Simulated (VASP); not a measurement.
# Mg3Sb2: structure and properties in VASP, part 4 of 5

Aim: relax Mg3Sb2 with LDA, compute its properties on that cell and hold them against experiment. The start is a cell from a database of measured crystal structures.

VASP 6.6.1; LDA; plane waves and PAW (Mg, Sb).

Still holding for the runs below: The gap is under twice the smearing width, so the edge states are partly filled and the run can't tell a small gap from a semimetal.

So far, gap on the k-mesh (eV): step 2 (full relaxation (LDA)) 0.147; step 3 (second relaxation) 0.147; step 4 (single point with fields (LDA)) 0.147; step 6 (density of states (LDA)) 0.154.

The database entry behind the starting cell differs from later determinations by our own check (about 0.5 % long), so it need not match the best structure at ambient conditions.

## 7. Zone-centre phonons (LDA) (continued)

From OUTCAR (step 7):

```text
   k-points           NKPTS =     40   k-points in BZ     NKDIM =     40   number of bands    NBANDS=     14

   NELECT =      16.0000    total number of electrons

  Total       -0.0173971     -0.0173971     -0.0349824      0.0000000      0.0000000      0.0000000
  in kB       -0.2233890     -0.2233890     -0.4491953      0.0000000      0.0000000      0.0000000
  external PRESSURE =      -0.2986577 kB  Pullay stress =       0.0000000 kB

 POSITION                                       TOTAL-FORCE (eV/Angst)
 -----------------------------------------------------------------------------------
     -0.00000      2.59769      4.49989        -0.000000      0.000000     -0.005273
      2.24967      1.29885      2.61713        -0.000000     -0.000000      0.005273
      0.00000      0.00000      0.00000        -0.000000      0.000000      0.000000
     -0.00000      2.59769      1.59678         0.000000     -0.000000     -0.008613
      2.24967      1.29885      5.52025        -0.000000      0.000000      0.008613
 -----------------------------------------------------------------------------------
    total drift:                               -0.000000      0.000000     -0.000000

 Eigenvectors and eigenvalues of the dynamical matrix
 ----------------------------------------------------

   1 f  =    7.533485 THz    47.334282 2PiTHz  251.290011 cm-1    31.155977 meV
             X         Y         Z           dx          dy          dz
     -0.000000  2.597690  4.499891     0.000000    0.000000    0.568996
      2.249666  1.298845  2.617132    -0.000000   -0.000000    0.568996
      0.000000  0.000000  0.000000    -0.000000    0.000000   -0.565524
     -0.000000  2.597690  1.596778     0.000000    0.000000   -0.127809
      2.249666  1.298845  5.520245    -0.000000   -0.000000   -0.127809

   2 f  =    7.419093 THz    46.615536 2PiTHz  247.474302 cm-1    30.682889 meV
             X         Y         Z           dx          dy          dz
     -0.000000  2.597690  4.499891    -0.676078   -0.000001    0.000000
      2.249666  1.298845  2.617132     0.676078    0.000001    0.000000
      0.000000  0.000000  0.000000     0.000000    0.000000   -0.000000
     -0.000000  2.597690  1.596778    -0.207169   -0.000000   -0.000000
      2.249666  1.298845  5.520245     0.207169    0.000000   -0.000000

   3 f  =    7.419093 THz    46.615536 2PiTHz  247.474302 cm-1    30.682889 meV
             X         Y         Z           dx          dy          dz
     -0.000000  2.597690  4.499891    -0.000001    0.676078   -0.000000
      2.249666  1.298845  2.617132     0.000001   -0.676078   -0.000000
      0.000000  0.000000  0.000000     0.000000   -0.000000    0.000000
     -0.000000  2.597690  1.596778    -0.000000    0.207169    0.000000
      2.249666  1.298845  5.520245     0.000000   -0.207169    0.000000

   4 f  =    6.823778 THz    42.875059 2PiTHz  227.616720 cm-1    28.220864 meV
             X         Y         Z           dx          dy          dz
     -0.000000  2.597690  4.499891    -0.646497   -0.000004   -0.000000
      2.249666  1.298845  2.617132    -0.646497   -0.000004    0.000000
      0.000000  0.000000  0.000000     0.011321    0.000000    0.000000
     -0.000000  2.597690  1.596778     0.286316    0.000002   -0.000000
      2.249666  1.298845  5.520245     0.286316    0.000002   -0.000000

   5 f  =    6.823778 THz    42.875059 2PiTHz  227.616720 cm-1    28.220864 meV
             X         Y         Z           dx          dy          dz
     -0.000000  2.597690  4.499891     0.000004   -0.646497    0.000000
      2.249666  1.298845  2.617132     0.000004   -0.646497   -0.000000
      0.000000  0.000000  0.000000    -0.000000    0.011321    0.000000
     -0.000000  2.597690  1.596778    -0.000002    0.286316   -0.000000
      2.249666  1.298845  5.520245    -0.000002    0.286316    0.000000

   6 f  =    6.654547 THz    41.811754 2PiTHz  221.971807 cm-1    27.520984 meV
             X         Y         Z           dx          dy          dz
[...]
X         Y         Z           dx          dy          dz
     -0.000000  2.597690  4.499891     0.072276   -0.000001    0.000000
      2.249666  1.298845  2.617132     0.072276   -0.000001    0.000000
      0.000000  0.000000  0.000000    -0.960814    0.000017    0.000000
     -0.000000  2.597690  1.596778     0.182194   -0.000003   -0.000000
      2.249666  1.298845  5.520245     0.182194   -0.000003   -0.000000

   9 f  =    4.087515 THz    25.682614 2PiTHz  136.344824 cm-1    16.904596 meV
             X         Y         Z           dx          dy          dz
     -0.000000  2.597690  4.499891     0.000001    0.072276   -0.000000
      2.249666  1.298845  2.617132     0.000001    0.072276   -0.000000
      0.000000  0.000000  0.000000    -0.000017   -0.960814   -0.000000
     -0.000000  2.597690  1.596778     0.000003    0.182194   -0.000000
      2.249666  1.298845  5.520245     0.000003    0.182194    0.000000

  10 f  =    3.581005 THz    22.500120 2PiTHz  119.449482 cm-1    14.809842 meV
             X         Y         Z           dx          dy          dz
     -0.000000  2.597690  4.499891     0.000000    0.000000    0.087825
      2.249666  1.298845  2.617132    -0.000000   -0.000000   -0.087825
      0.000000  0.000000  0.000000     0.000000   -0.000000   -0.000000
     -0.000000  2.597690  1.596778    -0.000000   -0.000000    0.701632
      2.249666  1.298845  5.520245     0.000000    0.000000   -0.701632

  11 f  =    2.284936 THz    14.356675 2PiTHz   76.217254 cm-1     9.449731 meV
             X         Y         Z           dx          dy          dz
     -0.000000  2.597690  4.499891    -0.207169   -0.000013    0.000000
      2.249666  1.298845  2.617132     0.207169    0.000013   -0.000000
      0.000000  0.000000  0.000000    -0.000000   -0.000000   -0.000000
     -0.000000  2.597690  1.596778     0.676078    0.000043   -0.000000
      2.249666  1.298845  5.520245    -0.676078   -0.000043   -0.000000

  12 f  =    2.284936 THz    14.356675 2PiTHz   76.217254 cm-1     9.449731 meV
             X         Y         Z           dx          dy          dz
     -0.000000  2.597690  4.499891    -0.000013    0.207169    0.000000
      2.249666  1.298845  2.617132     0.000013   -0.207169    0.000000
      0.000000  0.000000  0.000000     0.000000    0.000000    0.000000
     -0.000000  2.597690  1.596778     0.000043   -0.676078   -0.000000
      2.249666  1.298845  5.520245    -0.000043    0.676078   -0.000000

  13 f/i=    0.000795 THz     0.004993 2PiTHz    0.026504 cm-1     0.003286 meV
             X         Y         Z           dx          dy          dz
     -0.000000  2.597690  4.499891     0.000000   -0.000000    0.277078
      2.249666  1.298845  2.617132     0.000000   -0.000000    0.277078
      0.000000  0.000000  0.000000     0.000000   -0.000000    0.277166
     -0.000000  2.597690  1.596778     0.000000   -0.000000    0.620336
      2.249666  1.298845  5.520245     0.000000   -0.000000    0.620336

  14 f/i=    0.000810 THz     0.005091 2PiTHz    0.027027 cm-1     0.003351 meV
             X         Y         Z           dx          dy          dz
     -0.000000  2.597690  4.499891    -0.277144   -0.002901    0.000000
      2.249666  1.298845  2.617132    -0.277144   -0.002901    0.000000
      0.000000  0.000000  0.000000    -0.276948   -0.002899    0.000000
     -0.000000  2.597690  1.596778    -0.620311   -0.006493    0.000000
      2.249666  1.298845  5.520245    -0.620311   -0.006493    0.000000

  15 f/i=    0.000810 THz     0.005091 2PiTHz    0.027027 cm-1     0.003351 meV
             X         Y         Z           dx          dy          dz
     -0.000000  2.597690  4.499891    -0.002901    0.277144    0.000000
      2.249666  1.298845  2.617132    -0.002901    0.277144    0.000000
      0.000000  0.000000  0.000000    -0.002899    0.276948    0.000000
     -0.000000  2.597690  1.596778    -0.006493    0.620311    0.000000
      2.249666  1.298845  5.520245    -0.006493    0.620311    0.000000

 ELASTIC MODULI CONTR FROM IONIC RELAXATION (kBar)
 Direction    XX          YY          ZZ          XY          YZ          ZX
 --------------------------------------------------------------------------------
 XX        -172.4367    101.3192      6.1552      0.0000     87.5073     -0.0000
 YY         101.3192   -172.4367      6.1552     -0.0000    -87.5073      0.0000
 ZZ           6.1552      6.1552   -100.0847     -0.0000      0.0000      0.0000
 XY           0.0000     -0.0000     -0.0000   -136.8780     -0.0000     86.5357
 YZ          87.5073    -87.5073      0.0000     -0.0000    -90.7419      0.0000
 ZX          -0.0000      0.0000      0.0000     86.5357      0.0000    -81.0253
 --------------------------------------------------------------------------------

[... 6 parts as in an earlier step ...]

[... 4 further parts left out ...]
```

Energies printed during the response cycles are not total energies of the cell.

This step gave:

* bands: 14
* irreducible k-points: 40
* pressure of the cell: -0.02987 GPa
* largest force of the cell: 0.008613 eV/Å
* Fermi energy: 4.855 eV
* conduction bottom at k: 0, 0.375, 0.4
* gap on the k-mesh: 0.2025 eV

Transverse limit, no LO-TO splitting. Modes at Γ, with each element's share of the kinetic energy:

| mode | frequency (cm⁻¹) | symmetry | Mg % | Sb % |
| --- | --- | --- | --- | --- |
| 1 | 0.0 | acoustic | 23 | 77 |
| 2 | 0.0 | acoustic | 23 | 77 |
| 3 | 0.0 | acoustic | 23 | 77 |
| 4 | 76.2 | Eg | 9 | 91 |
| 5 | 76.2 | Eg | 9 | 91 |
| 6 | 119.4 | A1g | 2 | 98 |
| 7 | 136.3 | Eu | 93 | 7 |
| 8 | 136.3 | Eu | 93 | 7 |
| 9 | 152.7 | A2u | 80 | 20 |
| 10 | 222.0 | A1g | 98 | 2 |
| 11 | 227.6 | Eu | 84 | 16 |
| 12 | 227.6 | Eu | 84 | 16 |
| 13 | 247.5 | Eg | 91 | 9 |
| 14 | 247.5 | Eg | 91 | 9 |
| 15 | 251.3 | A2u | 97 | 3 |

Displacements in mode 5 (76.2 cm⁻¹), the largest set to 1:
```
Mg1 -0.69  0.00  0.00
Mg2  0.69  0.00  0.00
Mg3  0.00  0.00  0.00
Sb4  1.00  0.00  0.00
Sb5 -1.00  0.00  0.00
```

Displacements in mode 15 (251.3 cm⁻¹), the largest set to 1:
```
Mg1  0.00  0.00  1.00
Mg2  0.00  0.00  1.00
Mg3  0.00  0.00 -0.99
Sb4  0.00  0.00 -0.10
Sb5  0.00  0.00 -0.10
```

The three acoustic modes come out at zero, and all others are real. By the characters of their eigenvectors the optical modes sort into (cm⁻¹) Raman active: Eg 76, A1g 119, A1g 222, Eg 247; infrared active: Eu 136, A2u 153, Eu 228, A2u 251. With a centre of inversion no mode is active in both.

## 8. Volume scan with LDA, volume scale 0.94

An equation of state needs energies on both sides of the minimum, all on one mesh and cutoff.

File INCAR:

```
SYSTEM = Mg3Sb2
PREC = Accurate
ENCUT = 400
EDIFF = 1E-06
NELM = 100
ISMEAR = 1
SIGMA = 0.2
LREAL = .FALSE.
ALGO = Normal
GGA = CA
NBANDS = 14
LORBIT = 11
LWAVE = .FALSE.
LCHARG = .FALSE.
KPAR = 4
ISIF = 2
```

File POSCAR:

```
Mg3Sb2
1.0
    4.4074826369      0.0000000000      0.0000000000
   -2.2037413184      3.8169919303      0.0000000000
    0.0000000000      0.0000000000      6.9717367697
Mg Sb
3 2
Direct
    0.3333333333      0.6666666667      0.6322715899
    0.6666666667      0.3333333333      0.3677284101
    0.0000000000      0.0000000000      0.0000000000
    0.3333333333      0.6666666667      0.2243603282
    0.6666666667      0.3333333333      0.7756396718
```

File KPOINTS:

```
Automatic mesh
0
Gamma
6 6 3
0 0 0
```

The projector-augmented-wave data sets are Mg and Sb (LDA family, release 64).

Command:

```
> mpirun -np 4 vasp_std
```

The program printed:

```text
[... set-up lines as in an earlier step ...]
 entering main loop
       N       E                     dE             d eps       ncg     rms          rms(c)
DAV:   1     0.412749718666E+02    0.41275E+02   -0.44834E+03   476   0.706E+02
DAV:   2    -0.146072015486E+02   -0.55882E+02   -0.49743E+02   626   0.117E+02
DAV:   3    -0.176224503512E+02   -0.30152E+01   -0.29914E+01   650   0.306E+01
DAV:   4    -0.176576162245E+02   -0.35166E-01   -0.35160E-01   554   0.397E+00
DAV:   5    -0.176582248205E+02   -0.60860E-03   -0.60858E-03   652   0.575E-01    0.491E+00
DAV:   6    -0.171154236599E+02    0.54280E+00   -0.61767E-01   536   0.340E+00    0.297E+00
DAV:   7    -0.169902667428E+02    0.12516E+00   -0.42981E-01   596   0.288E+00    0.107E+00
DAV:   8    -0.169850551029E+02    0.52116E-02   -0.25186E-02   518   0.878E-01    0.633E-02
DAV:   9    -0.169849305752E+02    0.12453E-03   -0.81522E-04   628   0.188E-01    0.408E-02
DAV:  10    -0.169849346197E+02   -0.40445E-05   -0.51548E-05   584   0.445E-02    0.174E-02
DAV:  11    -0.169849365326E+02   -0.19129E-05   -0.11581E-05   602   0.168E-02    0.540E-03
DAV:  12    -0.169849356987E+02    0.83393E-06   -0.30094E-06   566   0.832E-03
   1 F= -.16984936E+02 E0= -.16985763E+02  d E =0.248336E-02
```

Run time: 7.6 s. Hardware: 4 MPI ranks of Intel Xeon Platinum 8259CL at 2.50GHz (Skylake/Cascade Lake), shared host; peak memory 0.66 GiB; 25 s of CPU time.

OUTCAR, selected parts (step 8):

```text
   ENCUT  =  400.0 eV  29.40 Ry    5.42 a.u.   7.19  7.19 11.37*2*pi/ulx,y,z

   NELECT =      16.0000    total number of electrons

 E-fermi :   5.3706

 k-point     1 :       0.0000    0.0000    0.0000
  band No.  band energies     occupation
    ...
      4       4.0703      2.00000
      5       4.0703      2.00000
      6       4.8667      2.00212
      7       4.8667      2.00212
      8       5.3378      1.27329
      9       6.6822     -0.00000
     10       6.9027     -0.00000
     11       8.3982     -0.00000
     12       8.3982     -0.00000
     13       9.1825     -0.00000
    ...

  Total        2.6163714      2.6163714      2.4782990      0.0000000      0.0000000      0.0000000
  in kB       35.7402130     35.7402130     33.8541146      0.0000000      0.0000000      0.0000000
  external PRESSURE =      35.1115135 kB  Pullay stress =       0.0000000 kB

 POSITION                                       TOTAL-FORCE (eV/Angst)
 -----------------------------------------------------------------------------------
     -0.00000      2.54466      4.40803        -0.000000      0.000000     -0.027484
      2.20374      1.27233      2.56371        -0.000000     -0.000000      0.027484
      0.00000      0.00000      0.00000        -0.000000      0.000000      0.000000
     -0.00000      2.54466      1.56418         0.000000      0.000000     -0.156450
      2.20374      1.27233      5.40756        -0.000000      0.000000      0.156450
 -----------------------------------------------------------------------------------
    total drift:                               -0.000000      0.000000     -0.000000

  FREE ENERGIE OF THE ION-ELECTRON SYSTEM (eV)
  ---------------------------------------------------
  free  energy   TOTEN  =       -16.9849356987 eV

  energy  without entropy=      -16.9874190574  energy(sigma->0) =      -16.98576348

[... 3 parts as in an earlier step ...]

[... 13 further parts left out ...]
```

The scan keeps the cell's shape and the fractional positions fixed.

This step gave:

| Quantity | Value |
| --- | --- |
| irreducible k-points | 17 |
| free energy (TOTEN) | -16.98 eV |
| energy at zero smearing | -16.99 eV |
| Fermi energy | 5.371 eV |
| pressure | 3.511 GPa |
| conduction bottom at k | 0.3333, 0.3333, 0 |
| least direct gap at k | 0.5, 0, 0 |
| gap on the k-mesh | 0.06070 eV |
| least direct gap on the k-mesh | 1.316 eV |

Force by atom:

| atom | x (eV/Å) | y (eV/Å) | z (eV/Å) | size |
| --- | --- | --- | --- | --- |
| Mg1 | 0.000 | 0.000 | -0.027 | 0.027 |
| Mg2 | 0.000 | 0.000 | 0.027 | 0.027 |
| Mg3 | 0.000 | 0.000 | 0.000 | 0.000 |
| Sb4 | 0.000 | 0.000 | -0.156 | 0.156 |
| Sb5 | 0.000 | 0.000 | 0.156 | 0.156 |

The pressure here is 3.51 GPa.

## 9. Volume scan with LDA, volume scale 0.96

INCAR is that of step 8.

POSCAR, as its differences from that of step 8:

```diff
@@ -2,5 +2,5 @@
 1.0
-    4.4074826369      0.0000000000      0.0000000000
-   -2.2037413184      3.8169919303      0.0000000000
-    0.0000000000      0.0000000000      6.9717367697
+    4.4385222697      0.0000000000      0.0000000000
+   -2.2192611348      3.8438730408      0.0000000000
+    0.0000000000      0.0000000000      7.0208351252
 Mg Sb
```

KPOINTS is that of step 8.

Command:

```
> mpirun -np 4 vasp_std
```

The program printed:

```text
[... set-up lines as in an earlier step ...]
 entering main loop
       N       E                     dE             d eps       ncg     rms          rms(c)
DAV:   1     0.402461983455E+02    0.40246E+02   -0.44374E+03   476   0.704E+02
DAV:   2    -0.144213165206E+02   -0.54668E+02   -0.50281E+02   604   0.118E+02
DAV:   3    -0.176691862874E+02   -0.32479E+01   -0.31991E+01   638   0.313E+01
DAV:   4    -0.177104922004E+02   -0.41306E-01   -0.41295E-01   584   0.414E+00
DAV:   5    -0.177111755098E+02   -0.68331E-03   -0.68322E-03   646   0.605E-01    0.484E+00
DAV:   6    -0.171599874523E+02    0.55119E+00   -0.63447E-01   554   0.343E+00    0.291E+00
DAV:   7    -0.170346817708E+02    0.12531E+00   -0.43002E-01   590   0.287E+00    0.107E+00
DAV:   8    -0.170294357229E+02    0.52460E-02   -0.24244E-02   536   0.865E-01    0.578E-02
DAV:   9    -0.170293331102E+02    0.10261E-03   -0.75621E-04   622   0.183E-01    0.417E-02
DAV:  10    -0.170293371742E+02   -0.40641E-05   -0.50174E-05   602   0.439E-02    0.173E-02
DAV:  11    -0.170293391511E+02   -0.19769E-05   -0.10913E-05   578   0.164E-02    0.490E-03
DAV:  12    -0.170293384031E+02    0.74804E-06   -0.27900E-06   554   0.805E-03
   1 F= -.17029338E+02 E0= -.17030120E+02  d E =0.234521E-02
```

The job ended after 7.2 s (4 MPI ranks; peak memory 0.67 GiB; 24 s of CPU time).

Parts of OUTCAR (step 9):

```text
   ENCUT  =  400.0 eV  29.40 Ry    5.42 a.u.   7.24  7.24 11.45*2*pi/ulx,y,z

   NELECT =      16.0000    total number of electrons

 E-fermi :   5.1861

 k-point     1 :       0.0000    0.0000    0.0000
  band No.  band energies     occupation
    ...
      4       3.9043      2.00000
      5       3.9043      2.00000
      6       4.6812      2.00208
      7       4.6812      2.00208
      8       5.1387      1.38895
      9       6.4424     -0.00000
     10       6.5838     -0.00000
     11       8.1910     -0.00000
     12       8.1910     -0.00000
     13       8.9769     -0.00000
    ...

  Total        1.6701308      1.6701308      1.5872286      0.0000000      0.0000000     -0.0000000
  in kB       22.3390583     22.3390583     21.2301881      0.0000000      0.0000000     -0.0000000
  external PRESSURE =      21.9694349 kB  Pullay stress =       0.0000000 kB

 POSITION                                       TOTAL-FORCE (eV/Angst)
 -----------------------------------------------------------------------------------
     -0.00000      2.56258      4.43907         0.000000     -0.000000     -0.019416
      2.21926      1.28129      2.58176        -0.000000      0.000000      0.019416
      0.00000      0.00000      0.00000        -0.000000      0.000000      0.000000
     -0.00000      2.56258      1.57520         0.000000      0.000000     -0.100015
      2.21926      1.28129      5.44564        -0.000000     -0.000000      0.100015
 -----------------------------------------------------------------------------------
    total drift:                               -0.000000      0.000000     -0.000000

  FREE ENERGIE OF THE ION-ELECTRON SYSTEM (eV)
  ---------------------------------------------------
  free  energy   TOTEN  =       -17.0293384031 eV

  energy  without entropy=      -17.0316836171  energy(sigma->0) =      -17.03012014

[... 4 parts as in an earlier step ...]

[... 12 further parts left out ...]
```

Numbers from this step:

| Quantity | Value |
| --- | --- |
| free energy (TOTEN) | -17.03 eV |
| energy at zero smearing | -17.03 eV |
| Fermi energy | 5.186 eV |
| pressure | 2.197 GPa |
| gap on the k-mesh | 0.09140 eV |
| least direct gap on the k-mesh | 1.295 eV |

Force by atom:

| atom | x (eV/Å) | y (eV/Å) | z (eV/Å) | size |
| --- | --- | --- | --- | --- |
| Mg1 | 0.000 | 0.000 | -0.019 | 0.019 |
| Mg2 | 0.000 | 0.000 | 0.019 | 0.019 |
| Mg3 | 0.000 | 0.000 | 0.000 | 0.000 |
| Sb4 | 0.000 | 0.000 | -0.100 | 0.100 |
| Sb5 | 0.000 | 0.000 | 0.100 | 0.100 |

The pressure falls from 3.51 to 2.20 GPa.

The run ends at a pressure of 2.20 GPa, with forces up to 0.10 eV/Å.

(Part 4 of 5 ends here.)

[Lines on the potential files, build, host, timing and source positions are cut from VASP's logs without a mark.]

[Logs are printed without paths, hosts, clocks, repeated set-up lines and the standing remarks that a program may print on its own settings, such as how far it seeks lower states.]

[Hosts, paths, dates, database ids (printed as entryN), source tags and the programs' standing remarks are cut or masked in the printed files.]

[A measured line is paired with the nearest computed mode of its activity, which favours agreement.]

[In band tables of VASP the shares of atoms and orbitals are scaled to a sum of 1 inside the atoms' spheres.]
